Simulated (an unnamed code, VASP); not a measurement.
## Al36N37 (start site: N_i (6-fold void)) in two plane-wave programs

Aim: how closely do two programs agree when they are given the same cell, functional and k mesh? Of the first pair: The structure shown is the start of the unnamed-code relaxation below; VASP solves that cell, so the two are compared at the walk's first step.

Main program and level: unnamed code; plane waves, with VASP 6.6.1 beside it; PBEsol.

**1. The starting structure**

The cell holds 73 atoms: 36 Al and 37 N. Cell: a = 9.345 Å, b = 9.345 Å, c = 9.978 Å, α = 90.0°, β = 90.0°, γ = 120.0°. It derives from AlN (AlN (P6_3mc)). Nearest the centre at fractional (0.768, 0.717, 0.095): N73 at 0.05 Å, N70 at 1.79 Å, Al36 at 1.80 Å, Al32 at 1.80 Å, N66 at 1.82 Å, Al33 at 1.87 Å, N71 at 1.87 Å, N54 at 2.74 Å. The cell carries charge −3.

As a file:

```cif
data_structure
_symmetry_space_group_name_H-M 'P 1'
_symmetry_Int_Tables_number 1
_cell_length_a 9.3450
_cell_length_b 9.3450
_cell_length_c 9.9778
_cell_angle_alpha 90.000
_cell_angle_beta 90.000
_cell_angle_gamma 120.000
_cell_volume 754.61
loop_
_atom_site_label
_atom_site_type_symbol
_atom_site_fract_x
_atom_site_fract_y
_atom_site_fract_z
_atom_site_occupancy
Al1 Al 0.22222 0.11111 0.24956 1
Al2 Al 0.11111 0.22222 0.49956 1
Al3 Al 0.22222 0.11111 0.74956 1
Al4 Al 0.11111 0.22222 0.99956 1
Al5 Al 0.22222 0.44444 0.24956 1
Al6 Al 0.11111 0.55556 0.49956 1
Al7 Al 0.22222 0.44444 0.74956 1
Al8 Al 0.11111 0.55556 0.99956 1
Al9 Al 0.22222 0.77778 0.24956 1
Al10 Al 0.11111 0.88889 0.49956 1
Al11 Al 0.22222 0.77778 0.74956 1
Al12 Al 0.10671 0.88841 0.00268 1
Al13 Al 0.55556 0.11111 0.24956 1
Al14 Al 0.44444 0.22222 0.49956 1
Al15 Al 0.55556 0.11111 0.74956 1
Al16 Al 0.44444 0.22222 0.99956 1
Al17 Al 0.55213 0.43834 0.24888 1
Al18 Al 0.44444 0.55556 0.49956 1
Al19 Al 0.55556 0.44444 0.74956 1
Al20 Al 0.44513 0.55359 0.00405 1
Al21 Al 0.55752 0.77462 0.25230 1
Al22 Al 0.44444 0.88889 0.49956 1
Al23 Al 0.55556 0.77778 0.74956 1
Al24 Al 0.44444 0.88889 0.99956 1
Al25 Al 0.88889 0.11111 0.24956 1
Al26 Al 0.77778 0.22222 0.49956 1
Al27 Al 0.88889 0.11111 0.74956 1
Al28 Al 0.77778 0.22222 0.99956 1
Al29 Al 0.88889 0.44444 0.24956 1
Al30 Al 0.77778 0.55556 0.49956 1
Al31 Al 0.88889 0.44444 0.74956 1
Al32 Al 0.77790 0.56061 0.99776 1
Al33 Al 0.89251 0.78196 0.25296 1
Al34 Al 0.77778 0.88889 0.49956 1
Al35 Al 0.89416 0.77929 0.75195 1
Al36 Al 0.77496 0.88292 0.99828 1
N37 N 0.22222 0.11111 0.44044 1
N38 N 0.11111 0.22222 0.19044 1
N39 N 0.22222 0.11111 0.94044 1
N40 N 0.11111 0.22222 0.69044 1
N41 N 0.22222 0.44444 0.44044 1
N42 N 0.11111 0.55556 0.19044 1
N43 N 0.22222 0.44444 0.94044 1
N44 N 0.11111 0.55556 0.69044 1
N45 N 0.22222 0.77778 0.44044 1
N46 N 0.11471 0.88837 0.18700 1
N47 N 0.22222 0.77778 0.94044 1
N48 N 0.11111 0.88889 0.69044 1
N49 N 0.55556 0.11111 0.44044 1
N50 N 0.44444 0.22222 0.19044 1
N51 N 0.55556 0.11111 0.94044 1
N52 N 0.44444 0.22222 0.69044 1
N53 N 0.55556 0.44444 0.44044 1
N54 N 0.45036 0.55810 0.18905 1
N55 N 0.55333 0.44634 0.93671 1
N56 N 0.44444 0.55556 0.69044 1
N57 N 0.55556 0.77778 0.44044 1
N58 N 0.44444 0.88889 0.19044 1
N59 N 0.55659 0.77456 0.93695 1
N60 N 0.44444 0.88889 0.69044 1
N61 N 0.88889 0.11111 0.44044 1
N62 N 0.77778 0.22222 0.19044 1
N63 N 0.88889 0.11111 0.94044 1
N64 N 0.77778 0.22222 0.69044 1
N65 N 0.88889 0.44444 0.44044 1
N66 N 0.78286 0.55765 0.18762 1
N67 N 0.88889 0.44444 0.94044 1
N68 N 0.77778 0.55556 0.69044 1
N69 N 0.89328 0.77740 0.44301 1
N70 N 0.77782 0.88681 0.18583 1
N71 N 0.89062 0.77923 0.93566 1
N72 N 0.77778 0.88889 0.69044 1
N73 N 0.77155 0.71749 0.09898 1
```

**2. The unnamed code: relaxation, PBEsol**

The unnamed code runs on its PAW soft_1 files.

The two programs are compared at the cell with which this relaxation starts, whose forces are those of its first step.

input.yaml reads:

```yaml
crystal:
  lattice:
    - [9.3449670082, 8.62e-08, 0.0]
    - [-4.6724835787, 8.0929787835, 0.0]
    - [0.0, 0.0, 9.9778324024]
  atoms:
    - { symbol: Al, position: [0.2222222222, 0.1111111111, 0.249560765] }
    - { symbol: Al, position: [0.1111111111, 0.2222222222, 0.499560765] }
    - { symbol: "N", position: [0.2222222222, 0.1111111111, 0.440439235] }
    - { symbol: "N", position: [0.1111111111, 0.2222222222, 0.190439235] }
    - { symbol: Al, position: [0.2222222222, 0.1111111111, 0.749560765] }
    - { symbol: Al, position: [0.1111111111, 0.2222222222, 0.999560765] }
    - { symbol: "N", position: [0.2222222222, 0.1111111111, 0.940439235] }
    - { symbol: "N", position: [0.1111111111, 0.2222222222, 0.690439235] }
    - { symbol: Al, position: [0.2222222222, 0.4444444444, 0.249560765] }
    - { symbol: Al, position: [0.1111111111, 0.5555555556, 0.499560765] }
    - { symbol: "N", position: [0.2222222222, 0.4444444444, 0.440439235] }
    - { symbol: "N", position: [0.1111111111, 0.5555555556, 0.190439235] }
    - { symbol: Al, position: [0.2222222222, 0.4444444444, 0.749560765] }
    - { symbol: Al, position: [0.1111111111, 0.5555555556, 0.999560765] }
    - { symbol: "N", position: [0.2222222222, 0.4444444444, 0.940439235] }
    - { symbol: "N", position: [0.1111111111, 0.5555555556, 0.690439235] }
    - { symbol: Al, position: [0.2222222222, 0.7777777778, 0.249560765] }
    - { symbol: Al, position: [0.1111111111, 0.8888888889, 0.499560765] }
    - { symbol: "N", position: [0.2222222222, 0.7777777778, 0.440439235] }
    - { symbol: "N", position: [0.1147121637, 0.888369685, 0.1869954049] }
    - { symbol: Al, position: [0.2222222222, 0.7777777778, 0.749560765] }
    - { symbol: Al, position: [0.1067062694, 0.8884109869, 1.0026813423] }
    - { symbol: "N", position: [0.2222222222, 0.7777777778, 0.940439235] }
    - { symbol: "N", position: [0.1111111111, 0.8888888889, 0.690439235] }
    - { symbol: Al, position: [0.5555555556, 0.1111111111, 0.249560765] }
    - { symbol: Al, position: [0.4444444444, 0.2222222222, 0.499560765] }
    - { symbol: "N", position: [0.5555555556, 0.1111111111, 0.440439235] }
    - { symbol: "N", position: [0.4444444444, 0.2222222222, 0.190439235] }
    - { symbol: Al, position: [0.5555555556, 0.1111111111, 0.749560765] }
    - { symbol: Al, position: [0.4444444444, 0.2222222222, 0.999560765] }
    - { symbol: "N", position: [0.5555555556, 0.1111111111, 0.940439235] }
    - { symbol: "N", position: [0.4444444444, 0.2222222222, 0.690439235] }
    - { symbol: Al, position: [0.5521287363, 0.4383381865, 0.24888336] }
    - { symbol: Al, position: [0.4444444444, 0.5555555556, 0.499560765] }
    - { symbol: "N", position: [0.5555555556, 0.4444444444, 0.440439235] }
    - { symbol: "N", position: [0.4503609567, 0.5581030051, 0.1890485052] }
    - { symbol: Al, position: [0.5555555556, 0.4444444444, 0.749560765] }
    - { symbol: Al, position: [0.4451251, 0.5535931179, 1.0040502004] }
    - { symbol: "N", position: [0.5533306029, 0.4463424747, 0.9367103566] }
    - { symbol: "N", position: [0.4444444444, 0.5555555556, 0.690439235] }
    - { symbol: Al, position: [0.5575173156, 0.7746159808, 0.2523040473] }
    - { symbol: Al, position: [0.4444444444, 0.8888888889, 0.499560765] }
    - { symbol: "N", position: [0.5555555556, 0.7777777778, 0.440439235] }
    - { symbol: "N", position: [0.4444444444, 0.8888888889, 0.190439235] }
    - { symbol: Al, position: [0.5555555556, 0.7777777778, 0.749560765] }
    - { symbol: Al, position: [0.4444444444, 0.8888888889, 0.999560765] }
    - { symbol: "N", position: [0.5565885661, 0.7745599647, 0.936949687] }
    - { symbol: "N", position: [0.4444444444, 0.8888888889, 0.690439235] }
    - { symbol: Al, position: [0.8888888889, 0.1111111111, 0.249560765] }
    - { symbol: Al, position: [0.7777777778, 0.2222222222, 0.499560765] }
    - { symbol: "N", position: [0.8888888889, 0.1111111111, 0.440439235] }
    - { symbol: "N", position: [0.7777777778, 0.2222222222, 0.190439235] }
    - { symbol: Al, position: [0.8888888889, 0.1111111111, 0.749560765] }
    - { symbol: Al, position: [0.7777777778, 0.2222222222, 0.999560765] }
    - { symbol: "N", position: [0.8888888889, 0.1111111111, 0.940439235] }
    - { symbol: "N", position: [0.7777777778, 0.2222222222, 0.690439235] }
    - { symbol: Al, position: [0.8888888889, 0.4444444444, 0.249560765] }
    - { symbol: Al, position: [0.7777777778, 0.5555555556, 0.499560765] }
    - { symbol: "N", position: [0.8888888889, 0.4444444444, 0.440439235] }
    - { symbol: "N", position: [0.7828606966, 0.5576503182, 0.1876215695] }
    - { symbol: Al, position: [0.8888888889, 0.4444444444, 0.749560765] }
    - { symbol: Al, position: [0.7779010884, 0.5606097187, 0.9977614161] }
    - { symbol: "N", position: [0.8888888889, 0.4444444444, 0.940439235] }
    - { symbol: "N", position: [0.7777777778, 0.5555555556, 0.690439235] }
    - { symbol: Al, position: [0.8925115717, 0.7819568219, 0.2529607539] }
    - { symbol: Al, position: [0.7777777778, 0.8888888889, 0.499560765] }
    - { symbol: "N", position: [0.8932808118, 0.7773981207, 0.4430087611] }
    - { symbol: "N", position: [0.7778241652, 0.886807129, 0.1858323699] }
    - { symbol: Al, position: [0.8941614848, 0.7792872526, 0.751949969] }
    - { symbol: Al, position: [0.7749589086, 0.8829190874, 0.9982796426] }
    - { symbol: "N", position: [0.8906159469, 0.7792305378, 0.9356596542] }
    - { symbol: "N", position: [0.7777777778, 0.8888888889, 0.690439235] }
    - { symbol: "N", position: [0.7715541662, 0.7174935748, 0.09898366] }
total_charge: -3
basis:
  ecutwfc: 420
  xc_grid: 2
hamiltonian:
  xc: pbesol
  pseudopotentials: { kind: paw, paw: { folder: soft_1 }, xc_functional: pbe }
kpoints:
  mp_grid: { grid: [1, 1, 1], shift: [0.25, 0.25, 0.25] }
scf:
  occupations: { method: fixed }
  max_iter: 100
output:
  forces: true
  eigenvalues: unsolved
  write_density: true
  write_potential: true
  volumetric_format: npy
relax:
  f_tol: 0.02
  max_steps: 70
```

Launch:

```
$ dft run input.yaml --threads 4 --pin off --max-ram 16015MiB --backend cpu --events-out ev --progress --plain --runs-dir out
```

Numbers of over 12 decimals in the logs are rounded to 6 here.

Log:

```text
settings of this run that can trade accuracy for cost: output.eigenvalues: unsolved. Do not mix this run's numbers with those of runs without the same settings; the input reference describes each key
The last accepted step is kept in <dir> (removed where the run ends without a failure and the disk answers)
Engine: dft, x86_64-unknown-linux-gnu
Pseudopotentials: kind: paw
Pseudopotential: Al, paw, valence charge 3, recommended cutoff 420 eV (normal), soft_1/Al.paw
Pseudopotential: N, paw, valence charge 5, recommended cutoff 420 eV (normal), soft_1/N.paw
Functional definition: PBEsol
  exchange = pbesol_x
  correlation = pbesol_c
Crystal: 73 atoms, lattice volume = 754.610 Å³
Basis set: ecut = 420 eV, 14781 PW (Γ), exchange–correlation on 128×128×144 points (8 copies of the dense FFT grid, shifted against one another)
Bands: 221, of which v1, the nominal top of the filled ones, is band 148 counted from 1 (147 counted from 0)
Symmetry: 1 space group operations
Space group: P1 (ITA 1), of the structure as read, at distance tolerance 9.1e-5 Å
k-points: 1
Non-local potential: Al, projectors of the file, l = 0: 2, l = 1: 2, l = 2: 1
Non-local potential: N, projectors of the file, l = 0: 2, l = 1: 2, l = 2: 1
PAW form: soft (Blöchl's): semilocal exchange-correlation on the pseudo side does not see the compensation charge
PAW frozen core: Al, regenerated for the run's functional, and the local potential with it (the file was generated under x = pbe(κ = 0.804, μ = 0.219515), c = pbe(β = 0.066725))
PAW frozen core: N, regenerated for the run's functional, and the local potential with it (the file was generated under x = pbe(κ = 0.804, μ = 0.219515), c = pbe(β = 0.066725))
PAW one-centre angular grid: Al, 110 points (default); XC on 64 Gauss nodes
PAW one-centre angular grid: N, 110 points (default); XC on 64 Gauss nodes
Initial density: superposition of atomic densities (chi_scale 0.1, normalization cell, long waves kept (reshape's long-wave potential 0.19 eV rms))
Initial wavefunctions: pseudopotential atomic-orbital guess
Functional: x = pbesol(κ = 0.804, μ = 0.123457), c = pbesol(β = 0.046)
SCF iter   1: F=—  HF=-32991.872242 eV  |F-HF|=—  |Δ(HF+E_count)|=         —  Δρ=1.22e-1  dr2=1.46e2  ethr=3.10e-3  ⟨swp⟩=6.0  Hψ=759  notcnv=0  defer=66
preconditioner: auto → Resta (q_TF=auto, 2.334 Å⁻¹)  ε∞=3.7  [insulator: Δε(μ)=1.283 eV  Ē_g=14.045 eV  n_scr=162 (ndim 8)  ℏωp=23.3 eV  f_vac=0.000  ε∞_Penn≈3.7]
SCF iter   2: F=—  HF=-32956.926993 eV  |F-HF|=—  |Δ(HF+E_count)|=    3.49e1  Δρ=6.28e-2  dr2=5.09e1  ethr=3.10e-3  ⟨swp⟩=3.0  Hψ=389  notcnv=0  defer=69
SCF iter   3: F=—  HF=-32955.589908 eV  |F-HF|=—  |Δ(HF+E_count)|=    1.34e0  Δρ=5.01e-2  dr2=3.19e1  ethr=3.10e-3  ⟨swp⟩=3.0  Hψ=390  notcnv=0  defer=70
SCF iter   4: F=—  HF=-32950.913860 eV  |F-HF|=—  |Δ(HF+E_count)|=    4.68e0  Δρ=2.37e-2  dr2=6.67e0  ethr=3.10e-3  ⟨swp⟩=2.0  Hψ=383  notcnv=0  defer=67
SCF iter   5: F=—  HF=-32951.714039 eV  |F-HF|=—  |Δ(HF+E_count)|=   8.00e-1  Δρ=3.36e-2  dr2=2.42e1  ethr=2.25e-3  ⟨swp⟩=2.0  Hψ=345  notcnv=0  defer=69  recentre
SCF iter   6: F=—  HF=-32950.152673 eV  |F-HF|=—  |Δ(HF+E_count)|=    1.56e0  Δρ=9.65e-3  dr2=1.32e0  ethr=2.25e-3  ⟨swp⟩=2.0  Hψ=344  notcnv=0  defer=70
SCF iter   7: F=—  HF=-32950.045655 eV  |F-HF|=—  |Δ(HF+E_count)|=   1.07e-1  Δρ=1.78e-3  dr2=2.73e-2  ethr=4.45e-4  ⟨swp⟩=1.0  Hψ=229  notcnv=0  defer=70
SCF iter   8: F=—  HF=-32950.044270 eV  |F-HF|=—  |Δ(HF+E_count)|=   1.39e-3  Δρ=1.58e-3  dr2=4.89e-2  ethr=9.24e-6  ⟨swp⟩=3.0  Hψ=307  notcnv=0  defer=71
SCF iter   9: F=—  HF=-32950.042369 eV  |F-HF|=—  |Δ(HF+E_count)|=   1.90e-3  Δρ=4.48e-4  dr2=1.24e-3  ethr=9.24e-6  ⟨swp⟩=2.0  Hψ=162  notcnv=0  defer=71
SCF iter  10: F=—  HF=-32950.041957 eV  |F-HF|=—  |Δ(HF+E_count)|=   4.12e-4  Δρ=1.46e-4  dr2=2.13e-4  ethr=4.18e-7  ⟨swp⟩=2.0  Hψ=369  notcnv=0  defer=71
SCF iter  11: F=—  HF=-32950.041949 eV  |F-HF|=—  |Δ(HF+E_count)|=   7.90e-6  Δρ=7.33e-5  dr2=7.78e-5  ethr=7.18e-8  ⟨swp⟩=2.0  Hψ=268  notcnv=0  defer=71
SCF iter  12: F=-32950.041943 eV  HF=-32950.041946 eV  |F-HF|=2.39e-6  |Δ(HF+E_count)|=   3.92e-6  Δρ=2.40e-5  dr2=5.44e-6  ethr=3.38e-9  ⟨swp⟩=9.0  Hψ=1211  notcnv=0
SCF 1 converged in 12 iterations: F = -32950.041943 eV  dr2 = 5.44e-6
  greatest PAW one-centre occupation: 0.856 electrons in one spin orbital (limit 2), on the N atom at site 72 (counted from 0), in its partial waves of l = 0
relax step   1: F+E_penalty+E_count = -32950.04194314 eV  Δ(F+E_penalty+E_count) = +0.000e0 eV  max|allowed force component| = 6.051e0 eV/Å  Δτ_max = 0.0000 Å  (12 SCF iters, dr2 threshold 1.00e-5 eV, accepted)
Initial density: handed on by an earlier stage of this run
Initial wavefunctions: those handed on with the density
iter 1 solved again at ethr=1.97e-3 eV; its pass at ethr=3.10e-3 eV (dr2=5.83e0 eV) is discarded
[...]
atom  68  N      0.00159380     0.00627213     0.00107024
  atom  69  Al     0.00650432     0.00375322    -0.00178587
  atom  70  Al    -0.00080704     0.00003944    -0.00080591
  atom  71  N      0.00356922     0.00180536    -0.00068247
  atom  72  N     -0.00075831     0.00508551    -0.00365676
  atom  73  N     -0.00461492    -0.00076642    -0.00226441
  max |Σ_I F_I| component: 6.30e-5 eV/Å
--- Band table (eV) ---
  k-point 0: bands = [... 144 lower, 7.1854, 8.6104, 8.7456, 8.8776, 11.9388, 12.1763, 12.2194, 12.3447, ... 69 higher]
--- Relaxed structure (9 steps of the walk, 9 accepted, 0 SCFs on fresh bases) ---
  F+E_penalty+E_count = -32959.94192626 eV   max|allowed force component| = 1.018e-2 eV/Å
  atoms:
    - { symbol: Al, position: [0.223189, 0.112500, 0.245800] }
    - { symbol: Al, position: [0.113253, 0.222381, 0.506043] }
    - { symbol: N, position: [0.222892, 0.112799, 0.437790] }
    - { symbol: N, position: [0.112135, 0.223378, 0.190905] }
    - { symbol: Al, position: [0.224864, 0.110826, 0.749364] }
    - { symbol: Al, position: [0.111916, 0.223654, 1.000073] }
    - { symbol: N, position: [0.224012, 0.111670, 0.939551] }
    - { symbol: N, position: [0.113487, 0.222170, 0.695022] }
    - { symbol: Al, position: [0.207989, 0.436805, 0.258344] }
    - { symbol: Al, position: [0.113262, 0.556988, 0.505967] }
    - { symbol: N, position: [0.216822, 0.441625, 0.448442] }
    - { symbol: N, position: [0.112322, 0.554277, 0.190978] }
    - { symbol: Al, position: [0.228077, 0.447072, 0.753911] }
    - { symbol: Al, position: [0.111954, 0.554403, 1.000227] }
    - { symbol: N, position: [0.228138, 0.447475, 0.942552] }
    - { symbol: N, position: [0.113594, 0.556863, 0.694958] }
    - { symbol: Al, position: [0.222926, 0.776623, 0.245845] }
    - { symbol: Al, position: [0.110888, 0.888573, 0.493107] }
    - { symbol: N, position: [0.222772, 0.776800, 0.437867] }
    - { symbol: N, position: [0.109912, 0.887725, 0.188380] }
    - { symbol: Al, position: [0.224779, 0.780089, 0.749392] }
    - { symbol: Al, position: [0.111996, 0.889105, 0.997897] }
    - { symbol: N, position: [0.223885, 0.779022, 0.939572] }
    - { symbol: N, position: [0.115227, 0.890408, 0.683964] }
    - { symbol: Al, position: [0.559146, 0.112747, 0.245831] }
    - { symbol: Al, position: [0.447135, 0.224786, 0.493063] }
    - { symbol: N, position: [0.558947, 0.112914, 0.437858] }
    - { symbol: N, position: [0.447994, 0.225766, 0.188409] }
    - { symbol: Al, position: [0.555617, 0.110951, 0.749438] }
    - { symbol: Al, position: [0.446598, 0.223656, 0.997940] }
    - { symbol: N, position: [0.556651, 0.111683, 0.939604] }
    - { symbol: N, position: [0.445300, 0.220464, 0.683983] }
    - { symbol: Al, position: [0.567742, 0.465801, 0.236432] }
    - { symbol: Al, position: [0.445501, 0.555972, 0.491499] }
    - { symbol: N, position: [0.557613, 0.446196, 0.435795] }
    - { symbol: N, position: [0.412937, 0.539821, 0.207858] }
    - { symbol: Al, position: [0.557033, 0.444351, 0.744121] }
    - { symbol: Al, position: [0.464352, 0.565282, 1.013073] }
    - { symbol: N, position: [0.552020, 0.435111, 0.928879] }
    - { symbol: N, position: [0.445949, 0.555719, 0.683993] }
    - { symbol: Al, position: [0.567040, 0.768489, 0.236859] }
    - { symbol: Al, position: [0.446909, 0.888818, 0.493383] }
    - { symbol: N, position: [0.557149, 0.778428, 0.436349] }
    - { symbol: N, position: [0.447582, 0.888049, 0.188346] }
    - { symbol: Al, position: [0.556920, 0.778663, 0.744219] }
    - { symbol: Al, position: [0.446454, 0.889163, 0.997949] }
    - { symbol: N, position: [0.552106, 0.783367, 0.929251] }
    - { symbol: N, position: [0.445251, 0.890475, 0.684289] }
[...]
- { symbol: Al, position: [0.898761, 0.437035, 0.258421] }
    - { symbol: Al, position: [0.779855, 0.555907, 0.491579] }
[...]
- { symbol: N, position: [0.796508, 0.539368, 0.206940] }
    - { symbol: Al, position: [0.888722, 0.447027, 0.753830] }
    - { symbol: Al, position: [0.770682, 0.565118, 1.012729] }
    - { symbol: N, position: [0.888392, 0.447402, 0.942456] }
    - { symbol: N, position: [0.780031, 0.555706, 0.683924] }
    - { symbol: Al, position: [0.869916, 0.768031, 0.236443] }
    - { symbol: Al, position: [0.779662, 0.890189, 0.491429] }
    - { symbol: N, position: [0.889543, 0.778150, 0.435840] }
    - { symbol: N, position: [0.795597, 0.922609, 0.208051] }
    - { symbol: Al, position: [0.891222, 0.778683, 0.744078] }
    - { symbol: Al, position: [0.770321, 0.871325, 1.013069] }
    - { symbol: N, position: [0.900510, 0.783781, 0.928821] }
    - { symbol: N, position: [0.779851, 0.889729, 0.683997] }
    - { symbol: N, position: [0.668779, 0.667038, 0.109710] }
settings of this run that can trade accuracy for cost: output.eigenvalues: unsolved. Do not mix this run's numbers with those of runs without the same settings; the input reference describes each key
```

Wall time 22 s (4 threads of AMD EPYC 9R45 (Zen 5), shared host); peak memory 1.2 GiB.

(Part 1 of 4 ends here.)

[Lines on the potential files, build, host, timing and source positions are cut from VASP's logs without a mark.]

[Logs are printed without paths, hosts, clocks, repeated set-up lines and the standing remarks that a program may print on its own settings, such as how far it seeks lower states.]

[Hosts, paths, dates, database ids (printed as entryN), source tags and the programs' standing remarks are cut or masked in the printed files.]

[VASP runs that did not converge can be left out without a line of their own.]
